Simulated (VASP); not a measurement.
# Li3Pb (Fm-3m) in VASP: notebook

Runs on Li3Pb. Level: PBEsol. Tasks: single point.

Program: VASP 6.6.1. These are calculated values, not measurements. Logs are shortened: lines on timing, memory, paths and dates and some standing lists are left out, and cuts for length are marked.

## (1) The cell of the first run

The structure is cubic, space group Fm-3m (No. 225). Conventional cell: a = 6.687 Å, b = 6.687 Å, c = 6.687 Å, α = 90.00°, β = 90.00°, γ = 90.00°. Within 3.8 Å of Li (site symmetry m-3m) lie 8 Li at 2.90 Å and 6 Pb at 3.34 Å. Li (site symmetry -43m) has 10 Li at 2.90 to 3.34 Å and 4 Pb at 2.90 Å within 3.8 Å. Pb (site symmetry m-3m) has 14 Li at 2.90 to 3.34 Å within 3.8 Å.

## (2) Single point, PBEsol

File INCAR:

```
SYSTEM = Li3Pb
PREC     = Accurate       ! precision mode
ENCUT    = 520            ! plane-wave cutoff, eV
EDIFF    = 1E-6           ! SCF threshold, eV
ISMEAR   = 1              ! smearing method
SIGMA    = 0.1            ! smearing width, eV
LREAL    = .FALSE.        ! projectors in reciprocal space
LASPH    = .TRUE.         ! aspherical terms in the spheres
NELM     = 60             ! most SCF steps
ALGO     = Normal         ! electronic algorithm
ISIF     = 2              ! what is computed and relaxed
LWAVE    = .FALSE.        ! write WAVECAR
LCHARG   = .FALSE.        ! write CHGCAR
GGA      = PS             ! functional
NBANDS   = 20             ! bands
```

File KPOINTS:

```
regular mesh
0
G
  6 6 6
  0 0 0
```

File POSCAR:

```
Li3Pb
1.0
    0.0000000000      3.3435000000      3.3435000000
    3.3435000000      0.0000000000      3.3435000000
    3.3435000000      3.3435000000      0.0000000000
Li Pb
3 1
Direct
    0.5000000000      0.5000000000      0.5000000000
    0.2500000000      0.2500000000      0.2500000000
    0.7500000000      0.7500000000      0.7500000000
    0.0000000000      0.0000000000      0.0000000000
```

Potentials or basis: VASP PAW PBE potentials, release 64 (Li_sv, Pb_d).

On the command line:

```bash
cat potpaw_PBE.64/Li_sv/POTCAR potpaw_PBE.64/Pb_d/POTCAR > POTCAR
mpirun -np 1 vasp_std > vasp.out
```

OUTCAR:

```text
SYSTEM = Li3Pb
   PREC = Accurate
   ENCUT = 520
   EDIFF = 1E-6
   ISMEAR = 1
   LREAL = .FALSE.
   LASPH = .TRUE.
   NELM = 60
   ISIF = 2
   GGA = PS

 ion  position               nearest neighbor table
   1  0.500  0.500  0.500-   4 3.34   4 3.34   4 3.34   4 3.34   4 3.34   4 3.34
   2  0.250  0.250  0.250-   4 2.90   4 2.90   4 2.90   4 2.90
   3  0.750  0.750  0.750-   4 2.90   4 2.90   4 2.90   4 2.90
   4  0.000  0.000  0.000-   3 2.90   3 2.90   3 2.90   2 2.90   3 2.90   2 2.90   2 2.90   2 2.90
                             1 3.34   1 3.34   1 3.34   1 3.34   1 3.34   1 3.34

  LATTYP: Found a face centered cubic cell.
 ALAT       =     6.6870000000

  Lattice vectors:

 A1 = (   0.0000000000,   3.3435000000,   3.3435000000)
 A2 = (   3.3435000000,   0.0000000000,   3.3435000000)
 A3 = (   3.3435000000,   3.3435000000,   0.0000000000)

Analysis of symmetry for initial positions (statically):
=====================================================================
 Subroutine PRICEL returns:
 Original cell was already a primitive cell.

 Routine SETGRP: Setting up the symmetry group for a
 face centered cubic supercell.

 Subroutine GETGRP returns: Found 48 space group operations
 (whereof 48 operations were pure point group operations)
 out of a pool of 48 trial point group operations.

The static configuration has the point symmetry O_h .

Analysis of symmetry for dynamics (positions and initial velocities):
=====================================================================
 Subroutine PRICEL returns:
 Original cell was already a primitive cell.

 Routine SETGRP: Setting up the symmetry group for a
 face centered cubic supercell.

 Subroutine GETGRP returns: Found 48 space group operations
 (whereof 48 operations were pure point group operations)
 out of a pool of 48 trial point group operations.

The dynamic configuration has the point symmetry O_h .

 Subroutine INISYM returns: Found 48 space group operations
 (whereof 48 operations are pure point group operations),
 and found     1 'primitive' translations

----------------------------------------------------------------------------------------

                                     Primitive cell

  volume of cell :      74.7539

  direct lattice vectors                    reciprocal lattice vectors
     0.000000000  3.343500000  3.343500000    -0.149543891  0.149543891  0.149543891
     3.343500000  0.000000000  3.343500000     0.149543891 -0.149543891  0.149543891
     3.343500000  3.343500000  0.000000000     0.149543891  0.149543891 -0.149543891

  length of vectors
     4.728423046  4.728423046  4.728423046     0.259017617  0.259017617  0.259017617

  position of ions in fractional coordinates (direct lattice)
     0.500000000  0.500000000  0.500000000
     0.250000000  0.250000000  0.250000000
     0.750000000  0.750000000  0.750000000
     0.000000000  0.000000000  0.000000000

  ion indices of the primitive-cell ions
   primitive index   ion index
                 1           1
                 2           2
                 3           3
                 4           4

----------------------------------------------------------------------------------------

 KPOINTS: regular mesh

Automatic generation of k-mesh.
 Grid dimensions read from file:
 generate k-points for:    6    6    6

 Generating k-lattice:

  Cartesian coordinates                     Fractional coordinates (reciprocal lattice)
    -0.024923982  0.024923982  0.024923982     0.166666667  0.000000000  0.000000000
     0.024923982 -0.024923982  0.024923982     0.000000000  0.166666667  0.000000000
     0.024923982  0.024923982 -0.024923982     0.000000000  0.000000000  0.166666667

  Length of vectors
     0.043169603  0.043169603  0.043169603

  Shift w.r.t. Gamma in fractional coordinates (k-lattice)
     0.000000000  0.000000000  0.000000000

 Subroutine IBZKPT returns following result:
 ===========================================

 Found     16 irreducible k-points:

 Following reciprocal coordinates:
            Coordinates               Weight
  0.000000  0.000000  0.000000      1.000000
  0.166667  0.000000  0.000000      8.000000
  0.333333  0.000000  0.000000      8.000000
  0.500000  0.000000  0.000000      4.000000
  0.166667  0.166667  0.000000      6.000000
  0.333333  0.166667  0.000000     24.000000
[... 8 lines left out ...]
 -0.333333  0.333333  0.166667     24.000000
 -0.333333  0.500000  0.166667     12.000000
   k-points           NKPTS =     16   k-points in BZ     NKDIM =     16   number of bands    NBANDS=     20
   number of dos      NEDOS =    301   number of ions     NIONS =      4
   total plane-waves  NPLWV =  46656
   dimension x,y,z NGX =    36 NGY =   36 NGZ =   36
   dimension x,y,z NGXF=    72 NGYF=   72 NGZF=   72
   ions per type =               3   1
   NGX,Y,Z   is equivalent  to a cutoff of  12.66, 12.66, 12.66 a.u.
   NGXF,Y,Z  is equivalent  to a cutoff of  25.31, 25.31, 25.31 a.u.
 SYSTEM =  Li3Pb
   PREC   = accura    normal or accurate (medium, high low for compatibility)
   ISTART =      0    job   : 0-new  1-cont  2-samecut
   ICHARG =      2    charge: 1-file 2-atom 10-const
   ISPIN  =      1    spin polarized calculation?
   LNONCOLLINEAR =      F non collinear calculations
   LSORBIT =      F    spin-orbit coupling
   LASPH  =      T    aspherical Exc in radial PAW
   ENCUT  =  520.0 eV  38.22 Ry    6.18 a.u.   8.79  8.79  8.79*2*pi/ulx,y,z
   NELM   =     60;   NELMIN=  2; NELMDL= -5     # of ELM steps
   EDIFF  = 0.1E-05   stopping-criterion for ELM
   LREAL  =      F    real-space projection
   EDIFFG = 0.1E-04   stopping-criterion for IOM
   NSW    =      0    number of steps for IOM
   IBRION =     -1    ionic relax: 0-MD 1-quasi-New 2-CG
   NFREE  =      0    steps in history (QN), initial steepest desc. (CG)
   ISIF   =      2    stress and relaxation
   ISYM   =      2    0-nonsym 1-usesym 2-fastsym
   POTIM  = 0.5000    time-step for ionic-motion
   TEBEG  =    0.0;   TEEND  =   0.0 temperature during run
   PSTRESS=    0.0 pullay stress
   NELECT =      23.0000    total number of electrons
   NUPDOWN=      -1.0000    fix difference up-down
   EMIN   =  10.00;   EMAX   =-10.00  energy-range for DOS
   EFERMI =   0.00;   METHOD = LEGACY
   ISMEAR =     1;   SIGMA  =   0.10  broadening in eV -4-tet -1-fermi 0-gaus
   EFERMI_NEDOS =   21; number of points for ismear=-14 and -15
   IALGO  =     38    algorithm
   IMIX   =      4    mixing-type and parameters
     AMIX     =   0.40;   BMIX     =  1.00
     AMIX_MAG =   1.60;   BMIX_MAG =  1.00
  volume/ion in A,a.u.               =      18.69       126.12
  Fermi-wavevector in a.u.,A,eV,Ry     =   1.105196  2.088518 16.618959  1.221459
  Thomas-Fermi vector in A             =   2.241680
   LORBIT       =      0    0 simple, 1 ext, 2 COOP (PROOUT), +10 PAW based schemes
   GGA     = PS    functional components
   LHFCALC =     F    Hartree Fock is set to
   AEXX    =    0.0000 exact exchange contribution
   IVDW    =     0    specifies the selected vdW correction
   LEPSILON=     F    determine dielectric tensor
   LRPA    =     F    only Hartree local field effects (RPA)
 non-spin polarized calculation
 Methfessel and Paxton  Order N= 1 SIGMA  =   0.10
  energy-cutoff  :      520.00
  volume of cell :       74.75
 maximum number of plane-waves:      2044
   NGX = 17   NGY = 17   NGZ = 17

 number of electron      23.0000033 magnetization

 Free energy of the ion-electron system (eV)
  ---------------------------------------------------
  ext. energy  EPLUGINS =         0.00000000
  ---------------------------------------------------
  free energy    TOTEN  =       -11.27968270 eV

  energy without entropy =      -11.28028425  energy(sigma->0) =      -11.27988322

 E-fermi :   3.3674     XC(G=0):  -8.7965

 val. band max:        3.2637569843   @ k =   0.1667   0.1667   0.0000
 cond. band min:       3.4018429297   @ k =   0.3333   0.1667   0.0000
 fundamental gap:      0.1380859454
 Fermi energy:         3.3674263155

 k-point     1 :       0.0000    0.0000    0.0000
  band No.  band energies     occupation
      1     -42.3227      2.00000
      2     -41.8440      2.00000
      3     -41.8368      2.00000
      4     -12.6947      2.00000
      5     -12.6947      2.00000
      6     -12.6947      2.00000
[... 12 lines left out ...]
     19       8.5231      0.00000
     20      11.4828      0.00000

 k-point     2 :       0.1667    0.0000    0.0000
  band No.  band energies     occupation
      1     -42.3226      2.00000
      2     -41.8434      2.00000
      3     -41.8375      2.00000
      4     -12.6921      2.00000
      5     -12.6917      2.00000
      6     -12.6917      2.00000
[... 12 lines left out ...]
     19       9.0918      0.00000
     20      12.3127      0.00000

 k-point     3 :       0.3333    0.0000    0.0000
  band No.  band energies     occupation
      1     -42.3224      2.00000
      2     -41.8423      2.00000
      3     -41.8388      2.00000
      4     -12.6870      2.00000
      5     -12.6870      2.00000
      6     -12.6868      2.00000
[... 12 lines left out ...]
     19      11.5397      0.00000
     20      13.8455      0.00000

 k-point     4 :       0.5000    0.0000    0.0000
  band No.  band energies     occupation
      1     -42.3223      2.00000
      2     -41.8407      2.00000
      3     -41.8405      2.00000
      4     -12.6854      2.00000
      5     -12.6854      2.00000
      6     -12.6842      2.00000
[... 245 lines left out ...]
 k-point    15 :      -0.3333    0.3333    0.1667
  band No.  band energies     occupation
      1     -42.3222      2.00000
      2     -41.8407      2.00000
      3     -41.8406      2.00000
      4     -12.6836      2.00000
      5     -12.6831      2.00000
      6     -12.6733      2.00000
[... 12 lines left out ...]
     19      12.8279      0.00000
     20      13.1357      0.00000

 k-point    16 :      -0.3333    0.5000    0.1667
  band No.  band energies     occupation
      1     -42.3222      2.00000
      2     -41.8413      2.00000
      3     -41.8401      2.00000
      4     -12.6889      2.00000
      5     -12.6763      2.00000
      6     -12.6700      2.00000
[... 12 lines left out ...]
     19      12.6830      0.00000
     20      13.3888      0.00000

------------------------ aborting loop because EDIFF is reached ----------------------------------------

  FORCE on cell =-STRESS in cart. coord.  units (eV):
  Direction    XX          YY          ZZ          XY          YZ          ZX
  --------------------------------------------------------------------------------------
  -------------------------------------------------------------------------------------
  Total       -0.4181628     -0.4181628     -0.4181628      0.0000000      0.0000000     -0.0000000
  in kB       -8.9623528     -8.9623528     -8.9623528      0.0000000      0.0000000     -0.0000000
  external PRESSURE =      -8.9623528 kB  Pullay stress =       0.0000000 kB

 VOLUME and BASIS-vectors are now :
 -----------------------------------------------------------------------------
  energy-cutoff  :      520.00
  volume of cell :       74.75
      direct lattice vectors                 reciprocal lattice vectors
     0.000000000  3.343500000  3.343500000    -0.149543891  0.149543891  0.149543891
     3.343500000  0.000000000  3.343500000     0.149543891 -0.149543891  0.149543891
     3.343500000  3.343500000  0.000000000     0.149543891  0.149543891 -0.149543891

 POSITION                                       TOTAL-FORCE (eV/Angst)
 -----------------------------------------------------------------------------------
      3.34350      3.34350      3.34350        -0.000000     -0.000000     -0.000000
      1.67175      1.67175      1.67175        -0.000000     -0.000000     -0.000000
      5.01525      5.01525      5.01525         0.000000      0.000000      0.000000
      0.00000      0.00000      0.00000        -0.000000     -0.000000     -0.000000
 -----------------------------------------------------------------------------------
    total drift:                               -0.000000      0.000000      0.000000

  FREE ENERGIE OF THE ION-ELECTRON SYSTEM (eV)
  ---------------------------------------------------
  free  energy   TOTEN  =       -11.2796827011 eV

  energy  without entropy=      -11.2802842453  energy(sigma->0) =      -11.27988322
```

It took 10 s on 1 thread of Intel Xeon 6975P-C (Granite Rapids), shared host; peak memory 0.2 GiB.

Results:

| Quantity | Value |
| --- | --- |
| Free energy | -11.2797 eV |
| Band gap on the k mesh | zero (an odd number of electrons rules out a gap without spin polarisation) |

Caveat: the cutoff is under 1.25 times the usual one of these potentials, so pressure, stress and relaxed cells hold a basis-set (Pulay) error; the PAW data sets were made with another functional, which shifts forces and pressure a little; spin-orbit coupling is left out, which moves the levels of the heavy elements.

## (3) Single point, PBEsol

File INCAR:

```
PREC = Accurate
ENCUT = 520
EDIFF = 1E-6
ISMEAR = 1
SIGMA = 0.05
LREAL = F
LASPH = T
NELM = 100
ALGO = Normal
ISIF = 2
LWAVE = F
LCHARG = T
GGA = PS
LELF = T
LVHAR = T
NBANDS = 20
```

File KPOINTS:

```
regular mesh
0
Gamma
  6 6 6
```

POSCAR is that of step 2.

Potentials or basis: VASP PAW PBE potentials, release 64 (Li_sv, Pb_d).

On the command line:

```bash
cat potpaw_PBE.64/Li_sv/POTCAR potpaw_PBE.64/Pb_d/POTCAR > POTCAR
mpirun -np 1 vasp_std > vasp.out
```

OUTCAR:

```text
PREC = Accurate
   ENCUT = 520
   EDIFF = 1E-6
   ISMEAR = 1
   LREAL = F
   LASPH = T
   NELM = 100
   ISIF = 2
   GGA = PS

 ion  position               nearest neighbor table
   1  0.500  0.500  0.500-   4 3.34   4 3.34   4 3.34   4 3.34   4 3.34   4 3.34
   2  0.250  0.250  0.250-   4 2.90   4 2.90   4 2.90   4 2.90
   3  0.750  0.750  0.750-   4 2.90   4 2.90   4 2.90   4 2.90
   4  0.000  0.000  0.000-   3 2.90   3 2.90   3 2.90   2 2.90   3 2.90   2 2.90   2 2.90   2 2.90
[... 558 lines left out ...]
  Direction    XX          YY          ZZ          XY          YZ          ZX
  --------------------------------------------------------------------------------------
  -------------------------------------------------------------------------------------
  Total       -0.4103899     -0.4103899     -0.4103899      0.0000000      0.0000000      0.0000000
  in kB       -8.7957580     -8.7957580     -8.7957580      0.0000000      0.0000000      0.0000000
  external PRESSURE =      -8.7957580 kB  Pullay stress =       0.0000000 kB

 VOLUME and BASIS-vectors are now :
 -----------------------------------------------------------------------------
  energy-cutoff  :      520.00
  volume of cell :       74.75
      direct lattice vectors                 reciprocal lattice vectors
     0.000000000  3.343500000  3.343500000    -0.149543891  0.149543891  0.149543891
     3.343500000  0.000000000  3.343500000     0.149543891 -0.149543891  0.149543891
     3.343500000  3.343500000  0.000000000     0.149543891  0.149543891 -0.149543891

 POSITION                                       TOTAL-FORCE (eV/Angst)
 -----------------------------------------------------------------------------------
      3.34350      3.34350      3.34350        -0.000000     -0.000000     -0.000000
      1.67175      1.67175      1.67175        -0.000000     -0.000000     -0.000000
      5.01525      5.01525      5.01525         0.000000      0.000000      0.000000
      0.00000      0.00000      0.00000        -0.000000     -0.000000     -0.000000
 -----------------------------------------------------------------------------------
    total drift:                               -0.000000      0.000000      0.000000

  FREE ENERGIE OF THE ION-ELECTRON SYSTEM (eV)
  ---------------------------------------------------
  free  energy   TOTEN  =       -11.2792729127 eV

  energy  without entropy=      -11.2780368024  energy(sigma->0) =      -11.27886088
```

OSZICAR:

```text
N       E                     dE             d eps       ncg     rms          rms(c)
DAV:   1     0.189566065629E+03    0.18957E+03   -0.10412E+04   640   0.121E+03
DAV:   2     0.873526200988E+01   -0.18083E+03   -0.17530E+03   656   0.341E+02
DAV:   3    -0.980269137296E+01   -0.18538E+02   -0.18383E+02  1228   0.877E+01
DAV:   4    -0.112705639350E+02   -0.14679E+01   -0.14564E+01   908   0.234E+01
DAV:   5    -0.113880933564E+02   -0.11753E+00   -0.11750E+00  1076   0.542E+00    0.194E+00
DAV:   6    -0.113029987156E+02    0.85095E-01   -0.14424E-01   880   0.463E+00    0.954E-01
DAV:   7    -0.112809827927E+02    0.22016E-01   -0.43862E-02   948   0.225E+00    0.248E-01
DAV:   8    -0.112792490794E+02    0.17337E-02   -0.81187E-03  1204   0.619E-01    0.724E-02
DAV:   9    -0.112792717018E+02   -0.22622E-04   -0.42556E-04   848   0.123E-01    0.328E-02
DAV:  10    -0.112792722626E+02   -0.56077E-06   -0.43613E-05  1056   0.503E-02    0.470E-03
DAV:  11    -0.112792729127E+02   -0.65015E-06   -0.21273E-06   736   0.987E-03
   1 F= -.11279273E+02 E0= -.11278861E+02  d E =-.123611E-02
```

stdout:

```text
POSCAR found type information on POSCAR LiPb
 POSCAR found :  2 types and       4 ions
 scaLAPACK will be used
 -----------------------------------------------------------------------------
|                                                                             |
|                                                                             |
|     You enforced a specific xc type in the INCAR file but a different       |
|     I HOPE YOU KNOW WHAT YOU ARE DOING!                                     |
|                                                                             |
 -----------------------------------------------------------------------------

 LDA part: xc-table for (Slater+PW92), standard interpolation
 POSCAR, INCAR and KPOINTS ok, starting setup
 FFT: planning ... GRIDC
 FFT: planning ... GRID_SOFT
 FFT: planning ... GRID
 WAVECAR not read
 entering main loop
```

It took 11 s on 1 thread of Intel Xeon 6975P-C (Granite Rapids), shared host; peak memory 0.2 GiB.

What came out:

```
Free energy            : -11.2793 eV
Band gap on the k mesh : zero (an odd number of electrons rules out a gap without spin polarisation)
```

Caveat: the cutoff is under 1.25 times the usual one of these potentials, so pressure, stress and relaxed cells hold a basis-set (Pulay) error; the PAW data sets were made with another functional, which shifts forces and pressure a little; spin-orbit coupling is left out, which moves the levels of the heavy elements.

(Part 1 of 2 ends here.)
